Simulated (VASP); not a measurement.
# LaTlCd (P6_3/mmc) in VASP: single point with PBEsol

Aim: the single point of LaTlCd with PBEsol.

Program: VASP 6.6.1. These are calculated values, not measurements. Logs are shortened: lines on timing, memory, paths and dates and some standing lists are left out, and cuts for length are marked.

### Step 1. The cell of the first run

It takes space group P6_3/mmc (No. 194, hexagonal). The conventional cell has a = 4.994 Å, b = 4.994 Å, c = 7.507 Å, α = 90.00°, β = 90.00°, γ = 120.00°. Cd (site symmetry -6m2) has 5 Tl at 2.88 to 3.75 Å and 6 La at 3.44 Å within 3.8 Å. La (site symmetry -3m) has 6 Cd at 3.44 Å and 6 Tl at 3.44 Å and 2 La at 3.75 Å within 4.5 Å. Tl (site symmetry -6m2) has 5 Cd at 2.88 to 3.75 Å and 6 La at 3.44 Å within 3.8 Å.

### Step 2. Single point, PBEsol

The input, INCAR:

```
ALGO = Fast
EDIFF = 1E-6
ENCUT = 520
GGA = PS
ISIF = 2
ISMEAR = 0
LASPH = T
LCHARG = F
LREAL = F
LWAVE = F
NBANDS = 45
NELM = 80
PREC = Accurate
SIGMA = 0.05
```

The input, KPOINTS:

```
k-points
0
Gamma
  6 6 4
```

The input, POSCAR:

```
LaTlCd
1.0
    4.9936597406      0.0000000000      0.0000000000
   -2.4968298703      4.3246361932      0.0000000000
    0.0000000000      0.0000000000      7.5070542030
Cd La Tl
2 2 2
Direct
    0.3333333333      0.6666666667      0.2500000000
    0.6666666667      0.3333333333      0.7500000000
    0.0000000000      0.0000000000      0.5000000000
    0.0000000000      0.0000000000      0.0000000000
    0.3333333333      0.6666666667      0.7500000000
    0.6666666667      0.3333333333      0.2500000000
```

Potentials or basis: VASP PAW PBE potentials, release 64 (Cd, La, Tl_d).

Launch:

```bash
$ cat potpaw_PBE.64/Cd/POTCAR potpaw_PBE.64/La/POTCAR potpaw_PBE.64/Tl_d/POTCAR > POTCAR
$ mpirun -np 1 vasp_std > vasp.out
```

OUTCAR:

```text
EDIFF = 1E-6
   ENCUT = 520
   GGA = PS
   ISIF = 2
   ISMEAR = 0
   LASPH = T
   LREAL = F
   NELM = 80
   PREC = Accurate

 ion  position               nearest neighbor table
   1  0.333  0.667  0.250-   6 2.88   6 2.88   6 2.88   3 3.44   4 3.44   4 3.44   3 3.44   4 3.44
                             3 3.44   5 3.75   5 3.75
   2  0.667  0.333  0.750-   5 2.88   5 2.88   5 2.88   3 3.44   4 3.44   3 3.44   4 3.44   3 3.44
                             4 3.44   6 3.75   6 3.75
   3  0.000  0.000  0.500-   1 3.44   2 3.44   5 3.44   6 3.44   1 3.44   5 3.44   2 3.44   6 3.44
                             2 3.44   6 3.44   1 3.44   5 3.44
   4  0.000  0.000  0.000-   1 3.44   2 3.44   5 3.44   6 3.44   1 3.44   5 3.44   2 3.44   6 3.44
                             2 3.44   6 3.44   1 3.44   5 3.44
   5  0.333  0.667  0.750-   2 2.88   2 2.88   2 2.88   4 3.44   3 3.44   4 3.44   3 3.44   4 3.44
                             3 3.44   1 3.75   1 3.75
   6  0.667  0.333  0.250-   1 2.88   1 2.88   1 2.88   4 3.44   3 3.44   3 3.44   4 3.44   3 3.44
                             4 3.44   2 3.75   2 3.75

  LATTYP: Found a hexagonal cell.
 ALAT       =     4.9936597406
 C/A-ratio  =     1.5033171247

  Lattice vectors:

 A1 = (   4.9936597406,   0.0000000000,   0.0000000000)
 A2 = (  -2.4968298703,   4.3246361932,   0.0000000000)
 A3 = (   0.0000000000,   0.0000000000,   7.5070542030)

Analysis of symmetry for initial positions (statically):
=====================================================================
 Subroutine PRICEL returns:
 Original cell was already a primitive cell.

 Routine SETGRP: Setting up the symmetry group for a
 hexagonal supercell.

 Subroutine GETGRP returns: Found 24 space group operations
 (whereof 12 operations were pure point group operations)
 out of a pool of 24 trial point group operations.

The static configuration has the point symmetry D_3d.
 The point group associated with its full space group is D_6h.

Analysis of symmetry for dynamics (positions and initial velocities):
=====================================================================
 Subroutine PRICEL returns:
 Original cell was already a primitive cell.

 Routine SETGRP: Setting up the symmetry group for a
 hexagonal supercell.

 Subroutine GETGRP returns: Found 24 space group operations
 (whereof 12 operations were pure point group operations)
 out of a pool of 24 trial point group operations.

The dynamic configuration has the point symmetry D_3d.
 The point group associated with its full space group is D_6h.

 Subroutine INISYM returns: Found 24 space group operations
 (whereof 12 operations are pure point group operations),
 and found     1 'primitive' translations

----------------------------------------------------------------------------------------

                                     Primitive cell

  volume of cell :     162.1206

  direct lattice vectors                    reciprocal lattice vectors
     4.993659741  0.000000000  0.000000000     0.200253932  0.115616662  0.000000000
    -2.496829870  4.324636193  0.000000000     0.000000000  0.231233324  0.000000000
     0.000000000  0.000000000  7.507054203     0.000000000  0.000000000  0.133208043

  length of vectors
     4.993659741  4.993659741  7.507054203     0.231233324  0.231233324  0.133208043

  position of ions in fractional coordinates (direct lattice)
     0.333333333  0.666666667  0.250000000
     0.666666667  0.333333333  0.750000000
     0.000000000  0.000000000  0.500000000
     0.000000000  0.000000000  0.000000000
     0.333333333  0.666666667  0.750000000
     0.666666667  0.333333333  0.250000000

  ion indices of the primitive-cell ions
   primitive index   ion index
                 1           1
                 2           2
                 3           3
                 4           4
                 5           5
                 6           6

----------------------------------------------------------------------------------------

 KPOINTS: k-points

Automatic generation of k-mesh.
 Grid dimensions read from file:
 generate k-points for:    6    6    4

 Generating k-lattice:

  Cartesian coordinates                     Fractional coordinates (reciprocal lattice)
     0.033375655  0.019269444  0.000000000     0.166666667  0.000000000  0.000000000
     0.000000000  0.038538887  0.000000000     0.000000000  0.166666667  0.000000000
     0.000000000  0.000000000  0.033302011     0.000000000  0.000000000  0.250000000

  Length of vectors
     0.038538887  0.038538887  0.033302011

  Shift w.r.t. Gamma in fractional coordinates (k-lattice)
     0.000000000  0.000000000  0.000000000

 Subroutine IBZKPT returns following result:
 ===========================================

 Found     21 irreducible k-points:

 Following reciprocal coordinates:
            Coordinates               Weight
  0.000000  0.000000  0.000000      1.000000
  0.166667 -0.000000  0.000000      6.000000
  0.333333  0.000000  0.000000      6.000000
  0.500000 -0.000000  0.000000      3.000000
  0.166667  0.166667  0.000000      6.000000
  0.333333  0.166667  0.000000     12.000000
[... 13 lines left out ...]
  0.333333  0.166667  0.500000     12.000000
  0.333333  0.333333  0.500000      2.000000
   k-points           NKPTS =     21   k-points in BZ     NKDIM =     21   number of bands    NBANDS=     45
   number of dos      NEDOS =    301   number of ions     NIONS =      6
   total plane-waves  NPLWV =  89600
   dimension x,y,z NGX =    40 NGY =   40 NGZ =   56
   dimension x,y,z NGXF=    80 NGYF=   80 NGZF=  112
   ions per type =               2   2   2
   NGX,Y,Z   is equivalent  to a cutoff of  13.32, 13.32, 12.40 a.u.
   NGXF,Y,Z  is equivalent  to a cutoff of  26.63, 26.63, 24.80 a.u.
 SYSTEM =  unknown system
   PREC   = accura    normal or accurate (medium, high low for compatibility)
   ISTART =      0    job   : 0-new  1-cont  2-samecut
   ICHARG =      2    charge: 1-file 2-atom 10-const
   ISPIN  =      1    spin polarized calculation?
   LNONCOLLINEAR =      F non collinear calculations
   LSORBIT =      F    spin-orbit coupling
   LASPH  =      T    aspherical Exc in radial PAW
   ENCUT  =  520.0 eV  38.22 Ry    6.18 a.u.   9.28  9.28 13.96*2*pi/ulx,y,z
   NELM   =     80;   NELMIN=  2; NELMDL= -5     # of ELM steps
   EDIFF  = 0.1E-05   stopping-criterion for ELM
   LREAL  =      F    real-space projection
   EDIFFG = 0.1E-04   stopping-criterion for IOM
   NSW    =      0    number of steps for IOM
   IBRION =     -1    ionic relax: 0-MD 1-quasi-New 2-CG
   NFREE  =      0    steps in history (QN), initial steepest desc. (CG)
   ISIF   =      2    stress and relaxation
   ISYM   =      2    0-nonsym 1-usesym 2-fastsym
   POTIM  = 0.5000    time-step for ionic-motion
   TEBEG  =    0.0;   TEEND  =   0.0 temperature during run
   PSTRESS=    0.0 pullay stress
   NELECT =      72.0000    total number of electrons
   NUPDOWN=      -1.0000    fix difference up-down
   EMIN   =  10.00;   EMAX   =-10.00  energy-range for DOS
   EFERMI =   0.00;   METHOD = LEGACY
   ISMEAR =     0;   SIGMA  =   0.05  broadening in eV -4-tet -1-fermi 0-gaus
   EFERMI_NEDOS =   21; number of points for ismear=-14 and -15
   IALGO  =     68    algorithm
   IMIX   =      4    mixing-type and parameters
     AMIX     =   0.40;   BMIX     =  1.00
     AMIX_MAG =   1.60;   BMIX_MAG =  1.00
  volume/ion in A,a.u.               =      27.02       182.34
  Fermi-wavevector in a.u.,A,eV,Ry     =   1.249030  2.360325 21.226132  1.560077
  Thomas-Fermi vector in A             =   2.383090
   LORBIT       =      0    0 simple, 1 ext, 2 COOP (PROOUT), +10 PAW based schemes
   GGA     = PS    functional components
   LHFCALC =     F    Hartree Fock is set to
   AEXX    =    0.0000 exact exchange contribution
   IVDW    =     0    specifies the selected vdW correction
   LEPSILON=     F    determine dielectric tensor
   LRPA    =     F    only Hartree local field effects (RPA)
 non-spin polarized calculation
 RMM-DIIS sequential band-by-band and
 Gauss-broadening in eV      SIGMA  =   0.05
  energy-cutoff  :      520.00
  volume of cell :      162.12
 maximum number of plane-waves:      4395
 NGX is ok and might be reduce to    40
   NGX = 19   NGY = 19   NGZ = 27

 number of electron      71.9999997 magnetization

 Free energy of the ion-electron system (eV)
  ---------------------------------------------------
  ext. energy  EPLUGINS =         0.00000000
  ---------------------------------------------------
  free energy    TOTEN  =       -20.82232462 eV

  energy without entropy =      -20.81252845  energy(sigma->0) =      -20.81742654

 E-fermi :   6.6361     XC(G=0): -10.6256

 val. band max:        6.6310005862   @ k =   0.3333   0.0000   0.2500
 cond. band min:       6.6460956271   @ k =   0.3333   0.1667   0.5000
 fundamental gap:      0.0150950409
 Fermi energy:         6.6360544796

 k-point     1 :       0.0000    0.0000    0.0000
  band No.  band energies     occupation
      1     -26.2857      2.00000
      2     -26.2189      2.00000
      3     -10.4436      2.00000
      4     -10.0274      2.00000
      5     -10.0274      2.00000
      6      -9.9203      2.00000
[... 37 lines left out ...]
     44       8.6024      0.00000
     45       8.6399      0.00000

 k-point     2 :       0.1667   -0.0000    0.0000
  band No.  band energies     occupation
      1     -26.2846      2.00000
      2     -26.2182      2.00000
      3     -10.4320      2.00000
      4     -10.0583      2.00000
      5     -10.0298      2.00000
      6      -9.9390      2.00000
[... 37 lines left out ...]
     44       8.5756      0.00000
     45       8.6370      0.00000

 k-point     3 :       0.3333    0.0000    0.0000
  band No.  band energies     occupation
      1     -26.2824      2.00000
      2     -26.2168      2.00000
      3     -10.4099      2.00000
      4     -10.1168      2.00000
      5     -10.0347      2.00000
      6      -9.9757      2.00000
[... 37 lines left out ...]
     44       8.4517      0.00000
     45       8.5783      0.00000

 k-point     4 :       0.5000   -0.0000    0.0000
  band No.  band energies     occupation
      1     -26.2813      2.00000
      2     -26.2161      2.00000
      3     -10.3993      2.00000
      4     -10.1445      2.00000
      5     -10.0372      2.00000
      6      -9.9937      2.00000
[... 757 lines left out ...]
     44       8.4439      0.00000
     45       8.5768      0.00000

 k-point    20 :       0.3333    0.1667    0.5000
  band No.  band energies     occupation
      1     -26.2489      2.00000
      2     -26.2489      2.00000
      3     -10.0597      2.00000
      4     -10.0596      2.00000
      5     -10.0303      2.00000
      6     -10.0303      2.00000
[... 37 lines left out ...]
     44       8.4774      0.00000
     45       8.5499      0.00000

 k-point    21 :       0.3333    0.3333    0.5000
  band No.  band energies     occupation
      1     -26.2485      2.00000
      2     -26.2485      2.00000
      3     -10.0477      2.00000
      4     -10.0477      2.00000
      5     -10.0322      2.00000
      6     -10.0322      2.00000
[... 37 lines left out ...]
     44       8.5436      0.00000
     45       8.5761      0.00000

------------------------ aborting loop because EDIFF is reached ----------------------------------------

  FORCE on cell =-STRESS in cart. coord.  units (eV):
  Direction    XX          YY          ZZ          XY          YZ          ZX
  --------------------------------------------------------------------------------------
  -------------------------------------------------------------------------------------
  Total        0.1051475      0.1051475      0.0753420      0.0000000     -0.0000000      0.0000000
  in kB        1.0391341      1.0391341      0.7445767      0.0000000     -0.0000000      0.0000000
  external PRESSURE =       0.9409483 kB  Pullay stress =       0.0000000 kB

 VOLUME and BASIS-vectors are now :
 -----------------------------------------------------------------------------
  energy-cutoff  :      520.00
  volume of cell :      162.12
      direct lattice vectors                 reciprocal lattice vectors
     4.993659741  0.000000000  0.000000000     0.200253932  0.115616662  0.000000000
    -2.496829870  4.324636193  0.000000000     0.000000000  0.231233324  0.000000000
     0.000000000  0.000000000  7.507054203     0.000000000  0.000000000  0.133208043

 POSITION                                       TOTAL-FORCE (eV/Angst)
 -----------------------------------------------------------------------------------
     -0.00000      2.88309      1.87676        -0.000000     -0.000000     -0.000000
      2.49683      1.44155      5.63029         0.000000      0.000000      0.000000
      0.00000      0.00000      3.75353        -0.000000     -0.000000      0.000000
      0.00000      0.00000      0.00000        -0.000000     -0.000000      0.000000
     -0.00000      2.88309      5.63029         0.000000     -0.000000      0.000000
      2.49683      1.44155      1.87676        -0.000000      0.000000     -0.000000
 -----------------------------------------------------------------------------------
    total drift:                               -0.000000      0.000000      0.000000

  FREE ENERGIE OF THE ION-ELECTRON SYSTEM (eV)
  ---------------------------------------------------
  free  energy   TOTEN  =       -20.8223246235 eV

  energy  without entropy=      -20.8125284493  energy(sigma->0) =      -20.81742654
```

It took 24 min on 1 thread of Intel Xeon 8259CL, shared host; peak memory 0.4 GiB.

What came out:

| Quantity | Value |
| --- | --- |
| Free energy | -20.8223 eV |
| Pressure | 0.1 GPa |
| Band gap on the k mesh | zero (bands 36 and 37 overlap by 0.90 eV) |

Caveat: the PAW data sets were made with another functional, which shifts forces and pressure a little; spin-orbit coupling is left out, which moves the levels of the heavy elements.
